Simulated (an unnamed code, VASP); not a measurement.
# MnCl2 (Scacchite): VASP beside the unnamed code, part 2 of 2

Wanted: the spread between two codes on one cell, functional and k mesh. The cell is taken from a series of runs on this material, whose earlier steps may have relaxed, scaled, displaced or heated it; both programs get it as it stands.

VASP 6.6.1 and the unnamed code.

So far: The structure; the unnamed code: single point, PBE0.

**3. VASP: single point, PBE0**

Level of this step: PBE0, spin-polarised from a ferromagnetic start; plane waves and PAW (Mn_pv, Cl) (VASP).

The same cell, functional, mesh and smearing now go to VASP, with its own data sets.

Lines of VASP's logs that name or quote its potential files are left out.

The run reads the wave functions of an earlier VASP run, which isn't shown here.

The input, INCAR:

```
SYSTEM = MnCl2
PREC = Accurate
ENCUT = 400
EDIFF = 1E-06
NELM = 100
ISMEAR = -1
SIGMA = 0.02
LREAL = .FALSE.
ALGO = Normal
LHFCALC = .TRUE.
AEXX = 0.25
GGA = PE
LASPH = .TRUE.
NBANDS = 42
ISPIN = 2
MAGMOM = 4.5 4.5 0.08 0.08 0.08 0.08
LMAXMIX = 4
PRECFOCK = Fast
LORBIT = 11
LWAVE = .FALSE.
LCHARG = .FALSE.
KPAR = 8
NCORE = 2
ISIF = 2
```

The input, POSCAR:

```
MnCl2
1.0
   -1.8430000000      3.1921696400      0.0000000000
   -7.3720000000      0.0000000000      0.0000000000
   -1.8430000000      1.0640565500      5.8233333300
Mn Cl
2 4
Direct
    0.0000000000      0.0000000000      0.0000000000
    0.0000000000      0.5000000000      0.0000000000
    0.2543525098      0.1271787333      0.2369375137
    0.2543525098      0.6271787333      0.2369375137
    0.7456474902      0.3728212667      0.7630624863
    0.7456474902      0.8728212667      0.7630624863
```

The input, KPOINTS:

```
Automatic mesh
0
Gamma
5 5 5
0 0 0
```

The projector-augmented-wave data sets are Mn_pv and Cl (PBE family, release 64).

Run with:

```bash
> mpirun -np 16 vasp_std
```

Numbers of over 12 decimals in the logs are rounded to 6 here.

Log:

```text
[banner, memory and clock lines left out]
running   16 mpi-ranks, on    1 nodes
 distrk:  each k-point on    2 cores,    8 groups
 distr:  one band on    2 cores,    1 groups

 POSCAR found type information on POSCAR MnCl
 POSCAR found :  2 types and       6 ions
 LDA part: xc-table for (Slater+PW92), standard interpolation
 found WAVECAR, reading the header
 POSCAR, INCAR and KPOINTS ok, starting setup
 FFT: planning ... GRIDC
 FFT: planning ... GRID_SOFT
 FFT: planning ... GRID
 reading WAVECAR
 the WAVECAR file was read successfully
 initial charge from wavefunction
 entering main loop
       N       E                     dE             d eps       ncg     rms          rms(c)
DAV:   1    -0.496793285159E+02   -0.49679E+02   -0.84958E-01  7296   0.115E+01    0.301E+00
DAV:   2    -0.497513114496E+02   -0.71983E-01   -0.27416E-01  7696   0.306E+00    0.247E+00
DAV:   3    -0.497544724967E+02   -0.31610E-02   -0.30268E-02  8074   0.902E-01    0.149E+00
DAV:   4    -0.497539615381E+02    0.51096E-03   -0.21321E-03  7694   0.270E-01    0.866E-01
DAV:   5    -0.497537825841E+02    0.17895E-03   -0.43282E-04  7604   0.140E-01    0.483E-01
DAV:   6    -0.497536758520E+02    0.10673E-03   -0.65429E-05  7926   0.686E-02    0.288E-01
DAV:   7    -0.497536438582E+02    0.31994E-04   -0.44489E-05  8052   0.407E-02    0.168E-01
DAV:   8    -0.497536362325E+02    0.76257E-05   -0.11499E-05  7890   0.224E-02    0.985E-02
DAV:   9    -0.497536335415E+02    0.26911E-05   -0.37714E-06  8028   0.133E-02    0.576E-02
DAV:  10    -0.497536328317E+02    0.70980E-06   -0.98908E-07  5566   0.768E-03
   1 F= -.49753633E+02 E0= -.49753633E+02  d E =-.106805E-13  mag=    10.0000
```

OUTCAR, selected parts (step 3):

```text
ion  position               nearest neighbor table
   1  0.000  0.000  0.000-   4 2.54   5 2.54   6 2.54   3 2.54   6 2.54   3 2.54
   2  0.000  0.500  0.000-   3 2.54   6 2.54   5 2.54   4 2.54   4 2.54   5 2.54
   3  0.254  0.127  0.237-   2 2.54   1 2.54   1 2.54
   4  0.254  0.627  0.237-   1 2.54   2 2.54   2 2.54
   5  0.746  0.373  0.763-   1 2.54   2 2.54   2 2.54
   6  0.746  0.873  0.763-   2 2.54   1 2.54   1 2.54

  LATTYP: Found a base centered monoclinic cell.
 ALAT       =    11.8394978614
 B/A-ratio  =     0.3113307713
 C/A-ratio  =     0.5392407138
 COS(beta)  =    -0.1797469043

 Subroutine GETGRP returns: Found  4 space group operations
 (whereof  4 operations were pure point group operations)

The static configuration has the point symmetry C_2h.

 Found     39 irreducible k-points:

   k-points           NKPTS =     39   k-points in BZ     NKDIM =    125   number of bands    NBANDS=     42

   dimension x,y,z NGX =    24 NGY =   48 NGZ =   40
   dimension x,y,z NGXF=    48 NGYF=   96 NGZF=   80

   ENCUT  =  400.0 eV  29.40 Ry    5.42 a.u.   6.01 12.02 10.11*2*pi/ulx,y,z

   NELECT =      54.0000    total number of electrons

 k-points in reciprocal lattice and weights: Automatic mesh
   0.00000000  0.00000000  0.00000000       0.008
   0.20000000  0.00000000 -0.00000000       0.032
   0.40000000  0.00000000  0.00000000       0.032
   0.00000000  0.20000000  0.00000000       0.016
   0.20000000  0.20000000 -0.00000000       0.032
   0.40000000  0.20000000  0.00000000       0.032
  -0.40000000  0.20000000  0.00000000       0.032
  -0.20000000  0.20000000  0.00000000       0.032
  -0.00000000  0.40000000 -0.00000000       0.016
[...]
0.00000000 -0.20000000  0.40000000       0.016
  -0.20000000 -0.20000000  0.40000000       0.016

  exchange ACFDT corr.  =         0.00000000  see jH, gK, PRB 81, 115126

 average (electrostatic) potential at core
       1 -64.4920       2 -64.4920       3 -88.3996       4 -88.3996       5 -88.3996
       6 -88.3996

 E-fermi :   1.2120

 spin component 1
 k-point     1 :       0.0000    0.0000    0.0000
  band No.  band energies     occupation
    ...
     28      -0.6084      1.00000
     29       0.0805      1.00000
     30       0.3930      1.00000
     31       0.5676      1.00000
     32       0.5707      1.00000
     33       6.6915      0.00000
     34       8.3555      0.00000
     35       8.6262      0.00000
     36       9.6872      0.00000
     37      11.7651      0.00000
    ...

 k-point     2 :       0.2000    0.0000   -0.0000
  band No.  band energies     occupation
    ...
     28      -0.9490      1.00000
     29       0.0310      1.00000
     30       0.1340      1.00000
     31       0.2326      1.00000
     32       0.4208      1.00000
     33       8.0375      0.00000
     34       9.1057      0.00000
     35       9.5511      0.00000
     36      10.7449      0.00000
     37      10.9497      0.00000
    ...

 k-point     3 :       0.4000    0.0000    0.0000
  band No.  band energies     occupation
    ...
     28      -1.5246      1.00000
     29       0.0748      1.00000
     30       0.3875      1.00000
     31       0.4143      1.00000
     32       0.4792      1.00000
     33       8.1142      0.00000
     34       8.6849      0.00000
     35       9.2161      0.00000
     36       9.7109      0.00000
     37      11.0443      0.00000
    ...

 k-point     4 :       0.0000    0.2000    0.0000
  band No.  band energies     occupation
    ...
     28      -0.6575      1.00000
     29       0.0752      1.00000
     30       0.3842      1.00000
     31       0.3847      1.00000
     32       0.5136      1.00000
     33       7.1056      0.00000
     34       8.6864      0.00000
     35       8.7713      0.00000
     36       9.7138      0.00000
     37      11.2586      0.00000
    ...

 k-point     5 :       0.2000    0.2000   -0.0000
  band No.  band energies     occupation
    ...
     28      -0.8046      1.00000
     29       0.0531      1.00000
     30       0.2310      1.00000
     31       0.2615      1.00000
     32       0.3833      1.00000
     33       7.8145      0.00000
     34       9.0926      0.00000
     35       9.4544      0.00000
     36      10.6704      0.00000
     37      10.7129      0.00000
    ...

 k-point     6 :       0.4000    0.2000    0.0000
  band No.  band energies     occupation
    ...
     28      -1.1950      1.00000
     29      -0.0051      1.00000
     30       0.1949      1.00000
     31       0.3232      1.00000
     32       0.3307      1.00000
     33       8.6043      0.00000
     34       8.9070      0.00000
     35      10.0034      0.00000
     36      10.1538      0.00000
     37      10.9515      0.00000
    ...

  Total        0.8093410      0.8099968      0.9122266     -0.0005680      0.0007928      0.0013733
  in kB        9.4623534      9.4700210     10.6652335     -0.0066403      0.0092695      0.0160556
  external PRESSURE =       9.8658693 kB  Pullay stress =       0.0000000 kB

  energy-cutoff  :      400.00
  volume of cell :      137.04
      direct lattice vectors                 reciprocal lattice vectors
    -1.843000000  3.192169640  0.000000000     0.000000000  0.313266559 -0.057240985
    -7.372000000  0.000000000  0.000000000    -0.135648399 -0.078316640 -0.028620492
    -1.843000000  1.064056550  5.823333330     0.000000000  0.000000000  0.171722954

 POSITION                                       TOTAL-FORCE (eV/Angst)
 -----------------------------------------------------------------------------------
      0.00000      0.00000      0.00000         0.000000      0.000000     -0.000000
     -3.68600      0.00000      0.00000         0.000000      0.000000     -0.000000
     -1.84301      1.06405      1.37977         0.000131      0.000075     -0.004816
     -5.52901      1.06405      1.37977         0.000131      0.000075     -0.004816
     -5.52899      3.19217      4.44357        -0.000131     -0.000075      0.004816
     -9.21499      3.19217      4.44357        -0.000131     -0.000075      0.004816
 -----------------------------------------------------------------------------------
    total drift:                                0.000000     -0.000000      0.000000

  FREE ENERGIE OF THE ION-ELECTRON SYSTEM (eV)
  ---------------------------------------------------
  free  energy   TOTEN  =       -49.7536328317 eV

  energy  without entropy=      -49.7536328317  energy(sigma->0) =      -49.75363283

 total charge
# of ion       s       p       d       tot
------------------------------------------
    1        0.188   6.153   4.892  11.234
    2        0.188   6.153   4.892  11.234
    3        1.591   3.570   0.000   5.161
    4        1.591   3.570   0.000   5.161
    5        1.591   3.570   0.000   5.161
    6        1.591   3.570   0.000   5.161
--------------------------------------------------
tot          6.741  26.587   9.785  43.112

 magnetization (x)
# of ion       s       p       d       tot
------------------------------------------
    1        0.026   0.021   4.533   4.579
    2        0.026   0.021   4.533   4.579
    3        0.008   0.063   0.000   0.071
    4        0.008   0.063   0.000   0.071
    5        0.008   0.063   0.000   0.071
    6        0.008   0.063   0.000   0.071
--------------------------------------------------
tot          0.083   0.294   9.065   9.442

[... 6 further parts left out ...]
```

The magnetic state follows from one typed start and may not be the lowest.

**4. Comparison**

Known differences besides the potentials themselves: exact exchange at q = 0 is treated differently, which shows on coarse meshes; VASP keeps PBE cores, the unnamed code makes them for the functional; the data sets hold 58 valence electrons in the unnamed code (on its default PAW (the set named soft_2) files) and 54 in VASP; the cutoff is 420 eV in the unnamed code and 400 eV in VASP; VASP takes a coarser grid for exact exchange (PRECFOCK = Fast); site moments are counted in spheres of each program's own size. Total energies have different zeros and are not compared.

The two programs side by side:

| quantity | unnamed code | VASP | difference |
| --- | --- | --- | --- |
| gap on the k mesh (eV) | 5.277 | 5.285 | -0.008 |
| total moment (μB) | 10.00 | 10.00 | 0.00 |
| moment on Mn1 (μB) | 4.50 | 4.58 | -0.08 |
| moment on Mn2 (μB) | 4.50 | 4.58 | -0.08 |
| moment on Cl3 (μB) | 0.08 | 0.07 | +0.01 |
| moment on Cl4 (μB) | 0.08 | 0.07 | +0.01 |
| moment on Cl5 (μB) | 0.08 | 0.07 | +0.01 |
| moment on Cl6 (μB) | 0.08 | 0.07 | +0.01 |

A gap on the mesh is an upper bound, since the band edges may lie between its points.

**5. What came out**

```
difference in gap on the k mesh (single point, PBE0) : -0.0080 eV
```

In words: The difference in gap on the k mesh is -0.0080 eV (single point, PBE0), within the 0.08 eV picked in this series as the mark of a large difference. The data sets hold unlike numbers of valence electrons (58 in the unnamed code and 54 in VASP), so part of the differences may come from the potentials. How closely two codes agree says nothing of how well the functional describes the real material.

[Lines on the potential files, build, host, timing and source positions are cut from VASP's logs without a mark.]

[Logs are printed without paths, hosts, clocks, repeated set-up lines and the standing remarks that a program may print on its own settings, such as how far it seeks lower states.]

[Hosts, paths, dates, database ids (printed as entryN), source tags and the programs' standing remarks are cut or masked in the printed files.]

[VASP runs that did not converge can be left out without a line of their own.]
